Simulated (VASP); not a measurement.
# Which native defect does DyMg3 form most easily?, part 2 of 2

Aim: formation energies of the vacancies and antisites of DyMg3, in the two limits of its composition. The start is a cell from a database of measured crystal structures.

VASP 6.6.1, plane waves and PAW; the level of theory is named at each step.

Still holding for the runs below: The data set Dy_3 holds the 4f electrons frozen in the core, so no f bands or f moments appear.

So far, formation energy of the neutral defect (eV): step 7 (this defect's formation energies, 31 atoms, defect vacancy …) 1.26.

## 8. The defect cell, 31 atoms, defect Dy vacancy

This step: PBEsol, 4f electrons in the core; plane waves and PAW (Dy_3, Mg) (VASP 6.6.1).

System of this step: Dy7Mg24. The cell holds 31 atoms: 7 Dy and 24 Mg. Cell: a = 10.249 Å, b = 10.249 Å, c = 10.249 Å, α = 60.0°, β = 60.0°, γ = 60.0°. It derives from DyMg3. Nearest the centre at fractional (0.000, 0.000, 0.000): Mg15 at 3.14 Å, Mg14 at 3.14 Å, Mg13 at 3.14 Å, Mg11 at 3.14 Å, Mg16 at 3.14 Å, Mg20 at 3.14 Å, Mg18 at 3.14 Å, Mg17 at 3.14 Å.

INCAR

```
SYSTEM = Dy7Mg24
PREC = Normal
ENCUT = 300
EDIFF = 1E-05
NELM = 120
ISMEAR = 1
SIGMA = 0.2
LREAL = Auto
ALGO = Fast
GGA = PS
LORBIT = 11
LWAVE = .FALSE.
LCHARG = .TRUE.
KPAR = 4
NCORE = 2
IBRION = 2
NSW = 50
ISIF = 2
EDIFFG = -0.03
POTIM = 0.4
MAXMIX = 40
ISYM = 2
```

POSCAR

```
Dy7Mg24
1.0
    0.0000000000      7.2468013818      7.2468013818
    7.2468013818      0.0000000000      7.2468013818
    7.2468013818      7.2468013818      0.0000000000
Dy Mg
7 24
Direct
    0.0000000000      0.0000000000      0.5000000000
    0.0000000000      0.5000000000      0.0000000000
    0.0000000000      0.5000000000      0.5000000000
    0.5000000000      0.0000000000      0.0000000000
    0.5000000000      0.0000000000      0.5000000000
    0.5000000000      0.5000000000      0.0000000000
    0.5000000000      0.5000000000      0.5000000000
    0.3750000000      0.3750000000      0.3750000000
    0.3750000000      0.3750000000      0.8750000000
    0.3750000000      0.8750000000      0.3750000000
    0.3750000000      0.8750000000      0.8750000000
    0.8750000000      0.3750000000      0.3750000000
    0.8750000000      0.3750000000      0.8750000000
    0.8750000000      0.8750000000      0.3750000000
    0.8750000000      0.8750000000      0.8750000000
    0.1250000000      0.1250000000      0.1250000000
    0.1250000000      0.1250000000      0.6250000000
    0.1250000000      0.6250000000      0.1250000000
    0.1250000000      0.6250000000      0.6250000000
    0.6250000000      0.1250000000      0.1250000000
    0.6250000000      0.1250000000      0.6250000000
    0.6250000000      0.6250000000      0.1250000000
    0.6250000000      0.6250000000      0.6250000000
    0.2500000000      0.2500000000      0.2500000000
    0.2500000000      0.2500000000      0.7500000000
    0.2500000000      0.7500000000      0.2500000000
    0.2500000000      0.7500000000      0.7500000000
    0.7500000000      0.2500000000      0.2500000000
    0.7500000000      0.2500000000      0.7500000000
    0.7500000000      0.7500000000      0.2500000000
    0.7500000000      0.7500000000      0.7500000000
```

KPOINTS

```
Automatic mesh
0
Gamma
3 3 3
0 0 0
```

PAW data sets: Dy_3 and Mg (PBE family, release 64).

Launch:

```sh
$ mpirun -np 8 vasp_std
```

Elapsed: 90 s, on 8 MPI ranks of AMD EPYC 7R43, shared host; peak memory 2.1 GiB.

Step by step:

| step | energy less that of the first step (eV) | largest force (eV/Å) |
| --- | --- | --- |
| 1 | 0.0000 | 0.4207 |
| 2 | -0.0614 | 0.3935 |
| 3 | -0.2193 | 0.3066 |
| 4 | -0.4164 | 0.1354 |
| 5 | -0.3048 | 0.2214 |
| 6 | -0.4563 | 0.0853 |
| 7 | -0.4564 | 0.0883 |
| 8 | -0.4633 | 0.0403 |
| 9 | -0.4649 | 0.0131 |

The atoms that moved most (Å):

| atom | dx | dy | dz | length |
| --- | --- | --- | --- | --- |
| Mg13 | -0.138 | 0.138 | -0.138 | 0.239 |
| Mg14 | -0.138 | -0.138 | 0.138 | 0.239 |
| Mg11 | 0.138 | -0.138 | -0.138 | 0.239 |
| Mg17 | 0.138 | 0.138 | -0.138 | 0.239 |
| Mg18 | 0.138 | -0.138 | 0.138 | 0.239 |
| Mg20 | -0.138 | 0.138 | 0.138 | 0.239 |
| Mg15 | 0.138 | 0.138 | 0.138 | 0.239 |
| Mg16 | -0.138 | -0.138 | -0.138 | 0.239 |

Final coordinates:

```xyz
31
Lattice="0.0000 7.2468 7.2468 7.2468 0.0000 7.2468 7.2468 7.2468 0.0000" Properties=species:S:1:pos:R:3 pbc="T T T"
Dy    3.6234    3.6234    0.0000
Dy    3.6234    0.0000    3.6234
Dy    7.2468    3.6234    3.6234
Dy    0.0000    3.6234    3.6234
Dy    3.6234    7.2468    3.6234
Dy    3.6234    3.6234    7.2468
Dy    7.2468    7.2468    7.2468
Mg    5.4364    5.4364    5.4364
Mg    9.0572    9.0572    5.4364
Mg    9.0572    5.4364    9.0572
Mg   12.8199    8.9205    8.9205
Mg    5.4364    9.0572    9.0572
Mg    8.9205   12.8199    8.9205
Mg    8.9205    8.9205   12.8199
Mg   12.8199   12.8199   12.8199
Mg    1.6737    1.6737    1.6737
Mg    5.5731    5.5731    1.6737
Mg    5.5731    1.6737    5.5731
Mg    9.0572    5.4364    5.4364
Mg    1.6737    5.5731    5.5731
Mg    5.4364    9.0572    5.4364
Mg    5.4364    5.4364    9.0572
Mg    9.0572    9.0572    9.0572
Mg    3.6234    3.6234    3.6234
Mg    7.2468    7.2468    3.7210
Mg    7.2468    3.7210    7.2468
Mg   10.7726    7.2468    7.2468
Mg    3.7210    7.2468    7.2468
Mg    7.2468   10.7726    7.2468
Mg    7.2468    7.2468   10.7726
Mg   10.8702   10.8702   10.8702
```

Numbers from this step:

```yaml
electronic_cycles: 64
electrons: 111
free_energy_toten: -77.8605 eV
energy_at_zero_smearing: -77.8549 eV
fermi_energy: 2.583 eV
```

Valence density in the ac plane at fractional y = 0.000, through the centre, with atoms of Dy within 0.45 Å of it. It is the smooth field of the valence electrons, not physical close to the nuclei.

Ten steps, logarithmic in the rise over the least value, from '0' (0.0 e/Å³) to '9' (2.6 e/Å³), each cell a mean:
```
00001223333468999753333221100
00001122333346888753333322110
10011122233333466543333322211
11111222223332333333233322222
22222222333332223332223333322
22222223333332223333322333333
33322233333332223333332223333
33332333333333223333333223333
33333333333444433333333333444
64333333334577754333333334677
97533233234689986433333335799
99753222223589998633222234799
99863322223468999753222223579
88864333333346888753333333357
56653333333333466543333333334
33333333333333333333333333333
33333223333333223333333322333
33333322333333223333333222223
23333332223333223333332222222
22222333223333323333222221112
12222233333444433333222211111
01122233334577754333322211000
00112233334689986433332211000
00011223333589998643332211000
```
Columns run along a (10.2 Å), rows up along c (10.2 Å). Atoms in or near the plane, at fractional coordinates: Dy at (0.00, 0.50), Dy at (0.50, 0.00), Dy at (0.50, 0.50).

The run ended after 9 ionic steps, 0.465 eV below its first step, once the forces on the free atoms met EDIFFG = -0.03.

The 8 first neighbours (Mg) lie 3.14 Å from the site in the perfect crystal and 2.90 Å on average after the relaxation (-7.6 %).

## 9. Energies of this defect, 31 atoms, defect vacancy, element Dy

This step: point defect, PBEsol; plane waves and PAW (VASP 6.6.1).

This step runs nothing: it gathers the runs above.

Numbers from this step:

```
formation energy of the neutral defect : 0.6788 eV
```

Formation energy:

| formation energy (eV) | largest move (Å) |
| --- | --- |
| 0.6788 | 0.2391 |

E_f is E(defect cell) less E(perfect cell), corrected for the atoms exchanged with their references.

References, in eV an atom: Dy -4.968 (crystal P6_3/mmc) and Mg -1.721 (crystal P6_3/mmc). They were run at the supercell's cutoff and functional, without U, and count both elements from their own phases.

The formation energy is 0.679 eV, and the largest move of an atom 0.24 Å.

## 10. Relaxing the defect, 32 atoms, defect Mg on the Dy site

This step: PBEsol, 4f electrons in the core; plane waves and PAW (Mg, Dy_3) (VASP 6.6.1).

System of this step: Dy7Mg25. The cell holds 32 atoms: 25 Mg and 7 Dy. Its edges and angles: a = 10.249 Å, b = 10.249 Å, c = 10.249 Å, α = 60.0°, β = 60.0°, γ = 60.0°. It derives from DyMg3. Nearest the centre at fractional (0.000, 0.000, 0.000): Mg1 at 0.00 Å, Mg9 at 3.14 Å, Mg8 at 3.14 Å, Mg5 at 3.14 Å, Mg12 at 3.14 Å, Mg11 at 3.14 Å, Mg10 at 3.14 Å, Mg7 at 3.14 Å.

Changes to INCAR since step 8:

```diff
@@ -1,2 +1,2 @@
-SYSTEM = Dy7Mg24
+SYSTEM = Dy7Mg25
 PREC = Normal
```

Changes to POSCAR since step 8:

```diff
@@ -1,2 +1,2 @@
-Dy7Mg24
+Dy7Mg25
 1.0
@@ -5,12 +5,6 @@
     7.2468013818      7.2468013818      0.0000000000
-Dy Mg
-7 24
+Mg Dy
+25 7
 Direct
-    0.0000000000      0.0000000000      0.5000000000
-    0.0000000000      0.5000000000      0.0000000000
-    0.0000000000      0.5000000000      0.5000000000
-    0.5000000000      0.0000000000      0.0000000000
-    0.5000000000      0.0000000000      0.5000000000
-    0.5000000000      0.5000000000      0.0000000000
-    0.5000000000      0.5000000000      0.5000000000
+    0.0000000000      0.0000000000      0.0000000000
     0.3750000000      0.3750000000      0.3750000000
@@ -39 +33,8 @@
     0.7500000000      0.7500000000      0.7500000000
+    0.0000000000      0.0000000000      0.5000000000
+    0.0000000000      0.5000000000      0.0000000000
+    0.0000000000      0.5000000000      0.5000000000
+    0.5000000000      0.0000000000      0.0000000000
+    0.5000000000      0.0000000000      0.5000000000
+    0.5000000000      0.5000000000      0.0000000000
+    0.5000000000      0.5000000000      0.5000000000
```

KPOINTS is that of step 8.

The projector-augmented-wave data sets are Mg and Dy_3 (PBE family, release 64).

Launch:

```sh
$ mpirun -np 8 vasp_std
```

The job ended after 59 s (8 MPI ranks; peak memory 2 GiB).

Relaxation path:

| step | energy less that of the first step (eV) | largest force (eV/Å) |
| --- | --- | --- |
| 1 | 0.0000 | 0.2652 |
| 2 | -0.0233 | 0.2404 |
| 3 | -0.0789 | 0.1590 |
| 4 | -0.1243 | 0.0425 |
| 5 | -0.1259 | 0.0290 |

The atoms that moved most (Å):

| atom | dx | dy | dz | length |
| --- | --- | --- | --- | --- |
| Mg11 | 0.059 | 0.059 | -0.059 | 0.102 |
| Mg14 | -0.059 | 0.059 | 0.059 | 0.102 |
| Mg12 | 0.059 | -0.059 | 0.059 | 0.102 |
| Mg7 | -0.059 | 0.059 | -0.059 | 0.102 |
| Mg5 | 0.059 | -0.059 | -0.059 | 0.102 |
| Mg8 | -0.059 | -0.059 | 0.059 | 0.102 |
| Mg10 | -0.059 | -0.059 | -0.059 | 0.102 |
| Mg9 | 0.059 | 0.059 | 0.059 | 0.102 |

Final coordinates:

```cif
data_structure
_symmetry_space_group_name_H-M 'P 1'
_symmetry_Int_Tables_number 1
_cell_length_a 10.2485
_cell_length_b 10.2485
_cell_length_c 10.2485
_cell_angle_alpha 60.000
_cell_angle_beta 60.000
_cell_angle_gamma 60.000
_cell_volume 761.15
loop_
_atom_site_label
_atom_site_type_symbol
_atom_site_fract_x
_atom_site_fract_y
_atom_site_fract_z
_atom_site_occupancy
Mg1 Mg 0.00000 0.00000 0.00000 1
Mg2 Mg 0.37549 0.37549 0.37549 1
Mg3 Mg 0.37549 0.37549 0.87352 1
Mg4 Mg 0.37549 0.87352 0.37549 1
Mg5 Mg 0.36277 0.87908 0.87908 1
Mg6 Mg 0.87352 0.37549 0.37549 1
Mg7 Mg 0.87908 0.36277 0.87908 1
Mg8 Mg 0.87908 0.87908 0.36277 1
Mg9 Mg 0.87908 0.87908 0.87908 1
Mg10 Mg 0.12092 0.12092 0.12092 1
Mg11 Mg 0.12092 0.12092 0.63723 1
Mg12 Mg 0.12092 0.63723 0.12092 1
Mg13 Mg 0.12648 0.62451 0.62451 1
Mg14 Mg 0.63723 0.12092 0.12092 1
Mg15 Mg 0.62451 0.12648 0.62451 1
Mg16 Mg 0.62451 0.62451 0.12648 1
Mg17 Mg 0.62451 0.62451 0.62451 1
Mg18 Mg 0.25000 0.25000 0.25000 1
Mg19 Mg 0.25288 0.25288 0.74712 1
Mg20 Mg 0.25288 0.74712 0.25288 1
Mg21 Mg 0.25288 0.74712 0.74712 1
Mg22 Mg 0.74712 0.25288 0.25288 1
Mg23 Mg 0.74712 0.25288 0.74712 1
Mg24 Mg 0.74712 0.74712 0.25288 1
Mg25 Mg 0.75000 0.75000 0.75000 1
Dy26 Dy 0.00000 0.00000 0.50000 1
Dy27 Dy 0.00000 0.50000 0.00000 1
Dy28 Dy 0.00000 0.50000 0.50000 1
Dy29 Dy 0.50000 0.00000 0.00000 1
Dy30 Dy 0.50000 0.00000 0.50000 1
Dy31 Dy 0.50000 0.50000 0.00000 1
Dy32 Dy 0.50000 0.50000 0.50000 1
```

The run ended after 5 ionic steps, 0.126 eV below its first step, once the forces on the free atoms met EDIFFG = -0.03.

The 8 first neighbours (Mg) lie 3.14 Å from the site in the perfect crystal and 3.04 Å on average from the atom on it after the relaxation (-3.3 %).

## 11. Energies of this defect, 32 atoms, defect substitution, element Dy

This step: point defect, PBEsol; plane waves and PAW (VASP 6.6.1).

This step runs nothing: it gathers the runs above.

The formation energy is the energy of the relaxed defect cell less that of the perfect cell, with each removed atom booked to its reference and each added atom taken from it.

References, in eV an atom: Dy -4.968 (crystal P6_3/mmc) and Mg -1.721 (crystal P6_3/mmc). They were run at the supercell's cutoff and functional, without U, and count both elements from their own phases.

The formation energy is 0.545 eV, and the largest move of an atom 0.10 Å.

## 12. Relaxing the defect, 32 atoms, defect Dy on the Mg site

This step: PBEsol, 4f electrons in the core; plane waves and PAW (Dy_3, Mg) (VASP 6.6.1).

System of this step: Dy9Mg23. The cell holds 32 atoms: 9 Dy and 23 Mg. Its edges and angles: a = 10.249 Å, b = 10.249 Å, c = 10.249 Å, α = 60.0°, β = 60.0°, γ = 60.0°. It derives from DyMg3. Nearest the centre at fractional (0.375, 0.375, 0.375): Dy9 at 0.00 Å, Dy4 at 3.14 Å, Dy7 at 3.14 Å, Dy6 at 3.14 Å, Mg29 at 3.14 Å, Mg25 at 3.14 Å, Mg27 at 3.14 Å, Dy8 at 3.14 Å.

Changes to INCAR since step 10:

```diff
@@ -1,2 +1,2 @@
-SYSTEM = Dy7Mg25
+SYSTEM = Dy9Mg23
 PREC = Normal
```

Changes to POSCAR since step 10:

```diff
@@ -1,2 +1,2 @@
-Dy7Mg25
+Dy9Mg23
 1.0
@@ -5,6 +5,13 @@
     7.2468013818      7.2468013818      0.0000000000
-Mg Dy
-25 7
+Dy Mg
+9 23
 Direct
     0.0000000000      0.0000000000      0.0000000000
+    0.0000000000      0.0000000000      0.5000000000
+    0.0000000000      0.5000000000      0.0000000000
+    0.0000000000      0.5000000000      0.5000000000
+    0.5000000000      0.0000000000      0.0000000000
+    0.5000000000      0.0000000000      0.5000000000
+    0.5000000000      0.5000000000      0.0000000000
+    0.5000000000      0.5000000000      0.5000000000
     0.3750000000      0.3750000000      0.3750000000
@@ -33,8 +40 @@
     0.7500000000      0.7500000000      0.7500000000
-    0.0000000000      0.0000000000      0.5000000000
-    0.0000000000      0.5000000000      0.0000000000
-    0.0000000000      0.5000000000      0.5000000000
-    0.5000000000      0.0000000000      0.0000000000
-    0.5000000000      0.0000000000      0.5000000000
-    0.5000000000      0.5000000000      0.0000000000
-    0.5000000000      0.5000000000      0.5000000000
```

KPOINTS is that of step 10.

Potentials, in the order of the species: Dy_3 and Mg (PBE family, release 64).

Launch:

```sh
$ mpirun -np 8 vasp_std
```

It took 2.1 min on 8 MPI ranks; peak memory 2.1 GiB; 17 min of CPU time.

The steps of the relaxation:

| step | energy less that of the first step (eV) | largest force (eV/Å) |
| --- | --- | --- |
| 1 | 0.0000 | 0.2461 |
| 2 | -0.0144 | 0.2111 |
| 3 | -0.0459 | 0.0973 |
| 4 | -0.0562 | 0.1210 |
| 5 | -0.0604 | 0.0724 |
| 6 | -0.0641 | 0.0439 |
| 7 | -0.0672 | 0.0312 |
| 8 | -0.0672 | 0.0333 |
| 9 | -0.0672 | 0.0327 |
| 10 | -0.0681 | 0.0203 |

The atoms that moved most (Å):

| atom | dx | dy | dz | length |
| --- | --- | --- | --- | --- |
| Mg29 | -0.039 | 0.039 | 0.039 | 0.068 |
| Mg26 | 0.039 | 0.039 | -0.039 | 0.068 |
| Mg27 | 0.039 | -0.039 | 0.039 | 0.068 |
| Mg25 | -0.039 | -0.039 | -0.039 | 0.068 |
| Dy4 | 0.037 | -0.037 | -0.037 | 0.064 |
| Dy8 | 0.037 | 0.037 | 0.037 | 0.064 |
| Dy7 | -0.037 | -0.037 | 0.037 | 0.064 |
| Dy6 | -0.037 | 0.037 | -0.037 | 0.064 |

The relaxed structure:

```xyz
32
Lattice="0.0000 7.2468 7.2468 7.2468 0.0000 7.2468 7.2468 7.2468 0.0000" Properties=species:S:1:pos:R:3 pbc="T T T"
Dy   -0.0067   -0.0067   -0.0067
Dy    3.6301    3.6301   -0.0067
Dy    3.6301   -0.0067    3.6301
Dy    7.2835    3.5867    3.5867
Dy   -0.0067    3.6301    3.6301
Dy    3.5867    7.2835    3.5867
Dy    3.5867    3.5867    7.2835
Dy    7.2835    7.2835    7.2835
Dy    5.4351    5.4351    5.4351
Mg    9.0585    9.0585    5.4292
Mg    9.0585    5.4292    9.0585
Mg   12.6878    9.0585    9.0585
Mg    5.4292    9.0585    9.0585
Mg    9.0585   12.6878    9.0585
Mg    9.0585    9.0585   12.6878
Mg   12.6819   12.6819   12.6819
Mg    1.8117    1.8117    1.8117
Mg    5.4351    5.4351    1.8595
Mg    5.4351    1.8595    5.4351
Mg    9.0107    5.4351    5.4351
Mg    1.8595    5.4351    5.4351
Mg    5.4351    9.0107    5.4351
Mg    5.4351    5.4351    9.0107
Mg    9.0585    9.0585    9.0585
Mg    3.5840    3.5840    3.5840
Mg    7.2862    7.2862    3.5840
Mg    7.2862    3.5840    7.2862
Mg   10.8807    7.2363    7.2363
Mg    3.5840    7.2862    7.2862
Mg    7.2363   10.8807    7.2363
Mg    7.2363    7.2363   10.8807
Mg   10.8807   10.8807   10.8807
```

The run ended after 10 ionic steps, 0.068 eV below its first step, once the forces on the free atoms met EDIFFG = -0.03.

The 8 first neighbours (Dy and Mg) lie 3.14 Å from the site in the perfect crystal and 3.20 Å on average from the atom on it after the relaxation (+2.1 %).

## 13. Energies of this defect, 32 atoms, defect substitution, element Mg

This step: point defect, PBEsol; plane waves and PAW (VASP 6.6.1).

This step runs nothing: it gathers the runs above.

Formation energy:

| formation energy (eV) | largest move (Å) |
| --- | --- |
| 0.8591 | 0.06829 |

E_f is E(defect cell) less E(perfect cell), corrected for the atoms exchanged with their references.

References, in eV an atom: Dy -4.968 (crystal P6_3/mmc) and Mg -1.721 (crystal P6_3/mmc). They were run at the supercell's cutoff and functional, without U, and count both elements from their own phases.

The formation energy is 0.859 eV, and the largest move of an atom 0.07 Å.

## 14. Relaxing the defect, 33 atoms, defect interstitial Mg

This step: PBEsol, 4f electrons in the core; plane waves and PAW (Dy_3, Mg) (VASP 6.6.1).

System of this step: Dy8Mg25. The cell holds 33 atoms: 8 Dy and 25 Mg. Its edges and angles: a = 10.249 Å, b = 10.249 Å, c = 10.249 Å, α = 60.0°, β = 60.0°, γ = 60.0°. It derives from DyMg3. Nearest the centre at fractional (0.042, 0.208, 0.292): Mg33 at 0.00 Å, Mg13 at 1.91 Å, Mg17 at 1.91 Å, Mg25 at 2.18 Å, Dy2 at 2.18 Å, Dy3 at 3.02 Å, Mg29 at 3.02 Å, Mg18 at 3.52 Å.

Changes to INCAR since step 12:

```diff
@@ -1,2 +1,2 @@
-SYSTEM = Dy9Mg23
+SYSTEM = Dy8Mg25
 PREC = Normal
```

Changes to POSCAR since step 12:

```diff
@@ -1,2 +1,2 @@
-Dy9Mg23
+Dy8Mg25
 1.0
@@ -6,3 +6,3 @@
 Dy Mg
-9 23
+8 25
 Direct
@@ -40 +40,2 @@
     0.7500000000      0.7500000000      0.7500000000
+    0.0416666700      0.2083333300      0.2916666700
```

KPOINTS is that of step 12.

Launch:

```sh
$ mpirun -np 8 vasp_std
```

Wall time 14 min (8 MPI ranks); peak memory 2.4 GiB.

The run keeps the 2 symmetry operations of its start, so it cannot find a distortion of lower symmetry.

The run ended after 34 ionic steps, 7.311 eV below its first step, once the forces on the free atoms met EDIFFG = -0.03.

After the relaxation Mg lies 0.92 Å from the centre of its site, and its nearest atoms are 3 Mg at 2.48 to 2.66 Å.

## 15. Energies of this defect, 33 atoms, defect interstitial

This step: point defect, PBEsol; plane waves and PAW (VASP 6.6.1).

No new run; the numbers come from the runs before.

E_f is E(defect cell) less E(perfect cell), corrected for the atoms exchanged with their references.

References, in eV an atom: Dy -4.968 (crystal P6_3/mmc) and Mg -1.721 (crystal P6_3/mmc). They were run at the supercell's cutoff and functional, without U, and count both elements from their own phases.

The formation energy is 2.302 eV, and the largest move of an atom 1.17 Å.

## 16. All defects in both limits

This step: native point defects, PBEsol; plane waves and PAW (VASP 6.6.1).

No new run; the numbers come from the runs before.

Neutral cells; the limits come from the host's formation enthalpy alone. Formation energies:

| defect | charge | formation energy, Mg-rich (eV) | formation energy, Dy-rich (eV) |
| --- | --- | --- | --- |
| Mg vacancy | 0 | 1.255 | 1.153 |
| Dy vacancy | 0 | 0.372 | 0.679 |
| Mg on the Dy site | 0 | 0.238 | 0.648 |
| Dy on the Mg site | 0 | 1.166 | 0.757 |
| interstitial Mg | 0 | 2.302 | 2.405 |

## 17. Summary of results

| Item | Value |
| --- | --- |
| host formation enthalpy | -0.0768 eV/atom |

In the Mg-rich limit the cheapest defect is the Mg on the Dy site, at 0.24 eV. In the Dy-rich limit the cheapest defect is the Mg on the Dy site, at 0.65 eV, with the Dy vacancy only 0.03 eV above it. The supercell of 32 atoms is small. Potential shifts are not applied, only the charges listed were run, and a negative energy means that the Fermi level can't reach that place or the limit lies outside the host's range, or that the host's structure gives way. Each defect was run on one site, no other kinds were tried, and all belong to one structure, the phase of space group Fm-3m. The limits are set by the pure elements; where other compounds of the two lie between, the true range is narrower and the order of defects can differ.

[Lines on the potential files, build, host, timing and source positions are cut from VASP's logs without a mark.]

[Logs are printed without paths, hosts, clocks, repeated set-up lines and the standing remarks that a program may print on its own settings, such as how far it seeks lower states.]

[Hosts, paths, dates, database ids (printed as entryN), source tags and the programs' standing remarks are cut or masked in the printed files.]

[In band tables of VASP the shares of atoms and orbitals are scaled to a sum of 1 inside the atoms' spheres.]

[Runs that stopped without an error message from VASP are left out.]
